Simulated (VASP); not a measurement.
# Mo3Pt (Pm-3n) in VASP: relaxation of the atoms with r2SCAN

Aim: the relaxation of the atoms of Mo3Pt with r2SCAN.

Program: VASP 6.6.1. These are calculated values, not measurements. Logs are shortened: lines on timing, memory, paths and dates and some standing lists are left out, and cuts for length are marked.

## 1. The cell of the first run

It takes space group Pm-3n (No. 223, cubic). The conventional cell has a = 5.083 Å, b = 5.083 Å, c = 5.083 Å, α = 90.00°, β = 90.00°, γ = 90.00°. Within 3.4 Å of Mo (site symmetry -4m2) lie 10 Mo at 2.54 to 3.11 Å and 4 Pt at 2.84 Å. Pt (site symmetry m-3) has 12 Mo at 2.84 Å within 3.7 Å.

## 2. Relaxation of the atoms, r2SCAN

POSCAR

```
Mo3Pt
1.0
    5.0832081200      0.0000000000      0.0000000000
    0.0000000000      5.0832081200      0.0000000000
    0.0000000000      0.0000000000      5.0832081200
Mo Pt
6 2
Direct
    0.2500000000      0.0000000000      0.5000000000
    0.5000000000      0.7500000000      0.0000000000
    0.7500000000      0.0000000000      0.5000000000
    0.5000000000      0.2500000000      0.0000000000
    0.0000000000      0.5000000000      0.7500000000
    0.0000000000      0.5000000000      0.2500000000
    0.0000000000      0.0000000000      0.0000000000
    0.5000000000      0.5000000000      0.5000000000
```

INCAR.step1

```
ALGO = Normal ; EDIFF = 1E-4
ENCUT = 520 ; GGA = PE
ISMEAR = -1 ; KPAR = 4
LASPH = T ; LCHARG = F
LREAL = F ; LWAVE = T
NELM = 80 ; PREC = Accurate
SIGMA = 0.1
```

INCAR.step2

```
ALGO = Normal ; EDIFF = 1E-6
EDIFFG = -0.01 ; ENCUT = 520
IBRION = 2 ; ISIF = 2
ISMEAR = -1 ; ISTART = 1
KPAR = 4 ; LASPH = T
LCHARG = F ; LMIXTAU = T
LREAL = F ; LWAVE = F
METAGGA = R2SCAN ; NELM = 80
NSW = 50 ; PREC = Accurate
SIGMA = 0.1
```

KPOINTS

```
k-points
0
Gamma
  7 7 7
```

Potentials or basis: VASP PAW PBE potentials, release 64 (Mo_sv, Pt).

The run is started by

```
> cat potpaw_PBE.64/Mo_sv/POTCAR potpaw_PBE.64/Pt/POTCAR > POTCAR
> cp INCAR.step1 INCAR
> mpirun -np 4 vasp_std > vasp.out
> cp INCAR.step2 INCAR
> mpirun -np 4 vasp_std > vasp.out
```

OUTCAR:

```text
EDIFF = 1E-6
   EDIFFG = -0.01
   ENCUT = 520
   IBRION = 2
   ISIF = 2
   ISMEAR = -1
   ISTART = 1
   LASPH = T
   LREAL = F
   METAGGA = R2SCAN
   NELM = 80
   NSW = 50
   PREC = Accurate

 ion  position               nearest neighbor table
   1  0.250  0.000  0.500-   3 2.54   3 2.54   8 2.84   7 2.84   8 2.84   7 2.84   4 3.11   2 3.11
                             4 3.11   5 3.11   5 3.11   6 3.11   6 3.11   2 3.11
   2  0.500  0.750  0.000-   4 2.54   4 2.54   8 2.84   8 2.84   7 2.84   7 2.84   1 3.11   1 3.11
                             3 3.11   5 3.11   6 3.11   5 3.11   6 3.11   3 3.11
   3  0.750  0.000  0.500-   1 2.54   1 2.54   8 2.84   7 2.84   8 2.84   7 2.84   4 3.11   2 3.11
                             4 3.11   5 3.11   5 3.11   6 3.11   6 3.11   2 3.11
   4  0.500  0.250  0.000-   2 2.54   2 2.54   8 2.84   8 2.84   7 2.84   7 2.84   3 3.11   1 3.11
                             3 3.11   5 3.11   6 3.11   5 3.11   6 3.11   1 3.11
   5  0.000  0.500  0.750-   6 2.54   6 2.54   8 2.84   7 2.84   7 2.84   8 2.84   3 3.11   4 3.11
                             1 3.11   3 3.11   1 3.11   2 3.11   4 3.11   2 3.11
   6  0.000  0.500  0.250-   5 2.54   5 2.54   8 2.84   7 2.84   7 2.84   8 2.84   3 3.11   4 3.11
                             1 3.11   3 3.11   1 3.11   2 3.11   4 3.11   2 3.11
   7  0.000  0.000  0.000-   1 2.84   2 2.84   3 2.84   4 2.84   5 2.84   6 2.84   1 2.84   3 2.84
                             5 2.84   6 2.84   2 2.84   4 2.84
   8  0.500  0.500  0.500-   1 2.84   2 2.84   3 2.84   4 2.84   5 2.84   6 2.84   2 2.84   4 2.84
                             1 2.84   3 2.84   5 2.84   6 2.84

  LATTYP: Found a simple cubic cell.
 ALAT       =     5.0832081200

  Lattice vectors:

 A1 = (   5.0832081200,   0.0000000000,   0.0000000000)
 A2 = (   0.0000000000,   5.0832081200,   0.0000000000)
 A3 = (   0.0000000000,   0.0000000000,   5.0832081200)

Analysis of symmetry for initial positions (statically):
=====================================================================
 Subroutine PRICEL returns:
 Original cell was already a primitive cell.

 Routine SETGRP: Setting up the symmetry group for a
 simple cubic supercell.

 Subroutine GETGRP returns: Found 48 space group operations
 (whereof 24 operations were pure point group operations)
 out of a pool of 48 trial point group operations.

The static configuration has the point symmetry T_h .
 The point group associated with its full space group is O_h .

Analysis of symmetry for dynamics (positions and initial velocities):
=====================================================================
 Subroutine PRICEL returns:
 Original cell was already a primitive cell.

 Routine SETGRP: Setting up the symmetry group for a
[... 126 lines left out ...]
   NUPDOWN=      -1.0000    fix difference up-down
   EMIN   =  10.00;   EMAX   =-10.00  energy-range for DOS
   EFERMI =   0.00;   METHOD = LEGACY
   ISMEAR =    -1;   SIGMA  =   0.10  broadening in eV -4-tet -1-fermi 0-gaus
   EFERMI_NEDOS =   21; number of points for ismear=-14 and -15
   IALGO  =     38    algorithm
   IMIX   =      4    mixing-type and parameters
     AMIX     =   0.40;   BMIX     =  1.00
     AMIX_MAG =   1.60;   BMIX_MAG =  1.00
  volume/ion in A,a.u.               =      16.42       110.80
  Fermi-wavevector in a.u.,A,eV,Ry     =   1.514542  2.862070 31.209563  2.293838
  Thomas-Fermi vector in A             =   2.624186
   LORBIT       =      0    0 simple, 1 ext, 2 COOP (PROOUT), +10 PAW based schemes
   METAGGA = R2SCAN    functional components
   LHFCALC =     F    Hartree Fock is set to
   AEXX    =    0.0000 exact exchange contribution
   IVDW    =     0    specifies the selected vdW correction
   LEPSILON=     F    determine dielectric tensor
   LRPA    =     F    only Hartree local field effects (RPA)
 conjugate gradient relaxation of ions
 non-spin polarized calculation
  energy-cutoff  :      520.00
  volume of cell :      131.35
 maximum number of plane-waves:      3575
 NGX is ok and might be reduce to    40
   NGX = 19   NGY = 19   NGZ = 19

 number of electron     104.0000007 magnetization

 Free energy of the ion-electron system (eV)
  ---------------------------------------------------
  ext. energy  EPLUGINS =         0.00000000
  ---------------------------------------------------
  free energy    TOTEN  =      -260.16868627 eV

  energy without entropy =     -259.91258080  energy(sigma->0) =     -260.04063354

 E-fermi :  11.2307     XC(G=0): -14.2780

 val. band max:       11.2211281121   @ k =   0.1429   0.0000   0.0000
 cond. band min:      11.2318720597   @ k =   0.2857   0.1429   0.1429
 fundamental gap:      0.0107439476
 Fermi energy:        11.2307441504

 k-point     1 :       0.0000    0.0000    0.0000
  band No.  band energies     occupation
      1     -51.8897      2.00000
      2     -51.8135      2.00000
      3     -51.8135      2.00000
      4     -51.5730      2.00000
      5     -51.5730      2.00000
      6     -51.5730      2.00000
[... 1289 lines left out ...]
     61      13.0559      0.00000
     62      13.1333      0.00000

------------------------ aborting loop because EDIFF is reached ----------------------------------------

  FORCE on cell =-STRESS in cart. coord.  units (eV):
  Direction    XX          YY          ZZ          XY          YZ          ZX
  --------------------------------------------------------------------------------------
  -------------------------------------------------------------------------------------
  Total      -11.1715738    -11.1715738    -11.1715738      0.0000000     -0.0000000      0.0000000
  in kB     -136.2734552   -136.2734552   -136.2734552      0.0000000     -0.0000000      0.0000000
  external PRESSURE =    -136.2734552 kB  Pullay stress =       0.0000000 kB

 VOLUME and BASIS-vectors are now :
 -----------------------------------------------------------------------------
  energy-cutoff  :      520.00
  volume of cell :      131.35
      direct lattice vectors                 reciprocal lattice vectors
     5.083208120  0.000000000  0.000000000     0.196726157  0.000000000  0.000000000
     0.000000000  5.083208120  0.000000000     0.000000000  0.196726157  0.000000000
     0.000000000  0.000000000  5.083208120     0.000000000  0.000000000  0.196726157

 POSITION                                       TOTAL-FORCE (eV/Angst)
 -----------------------------------------------------------------------------------
      1.27080      0.00000      2.54160        -0.000000      0.000000     -0.000000
      2.54160      3.81241      0.00000        -0.000000     -0.000000      0.000000
      3.81241      0.00000      2.54160         0.000000     -0.000000      0.000000
      2.54160      1.27080      0.00000         0.000000      0.000000      0.000000
      0.00000      2.54160      3.81241        -0.000000     -0.000000      0.000000
      0.00000      2.54160      1.27080         0.000000     -0.000000     -0.000000
      0.00000      0.00000      0.00000        -0.000000      0.000000     -0.000000
      2.54160      2.54160      2.54160        -0.000000      0.000000     -0.000000
 -----------------------------------------------------------------------------------
    total drift:                                0.000000     -0.000000      0.000000

  FREE ENERGIE OF THE ION-ELECTRON SYSTEM (eV)
  ---------------------------------------------------
  free  energy   TOTEN  =      -260.1686862723 eV

  energy  without entropy=     -259.9125808024  energy(sigma->0) =     -260.04063354

 reached required accuracy - stopping structural energy minimisation
```

It took 2.5 min on 4 MPI ranks of Intel Xeon Platinum 8488C (Sapphire Rapids), shared host; peak memory 0.34 GiB.

Results:

| Item | Value |
| --- | --- |
| Free energy | -260.1687 eV |
| Pressure after relaxing | -13.6 GPa |
| Band gap on the k mesh | zero (bands 52 and 53 overlap by 0.88 eV) |

Final structure:
```yaml
crystal:
  lattice:
    - [5.08321, 0.00000, 0.00000]
    - [0.00000, 5.08321, 0.00000]
    - [0.00000, 0.00000, 5.08321]
  atoms:
    - { symbol: Mo, position: [0.25000, 0.00000, 0.50000] }
    - { symbol: Mo, position: [0.50000, 0.75000, 0.00000] }
    - { symbol: Mo, position: [0.75000, 0.00000, 0.50000] }
    - { symbol: Mo, position: [0.50000, 0.25000, 0.00000] }
    - { symbol: Mo, position: [0.00000, 0.50000, 0.75000] }
    - { symbol: Mo, position: [0.00000, 0.50000, 0.25000] }
    - { symbol: Pt, position: [0.00000, 0.00000, 0.00000] }
    - { symbol: Pt, position: [0.50000, 0.50000, 0.50000] }
```

Levels at points of the mesh, in eV from the Fermi level:
| k point | band 49 | band 50 | band 51 | band 52 | band 53 | band 54 | band 55 | band 56 |
| --- | --- | --- | --- | --- | --- | --- | --- | --- |
| (0.00, 0.00, 0.00) | -1.52 | -0.24 | -0.24 | -0.02 | -0.02 | -0.02 | 1.30 | 1.30 |

Caveat: the relaxation stopped at its first step, so nothing moved; the PAW data sets were made with another functional, which shifts forces and pressure a little; spin-orbit coupling is left out, which moves the levels of the heavy elements.
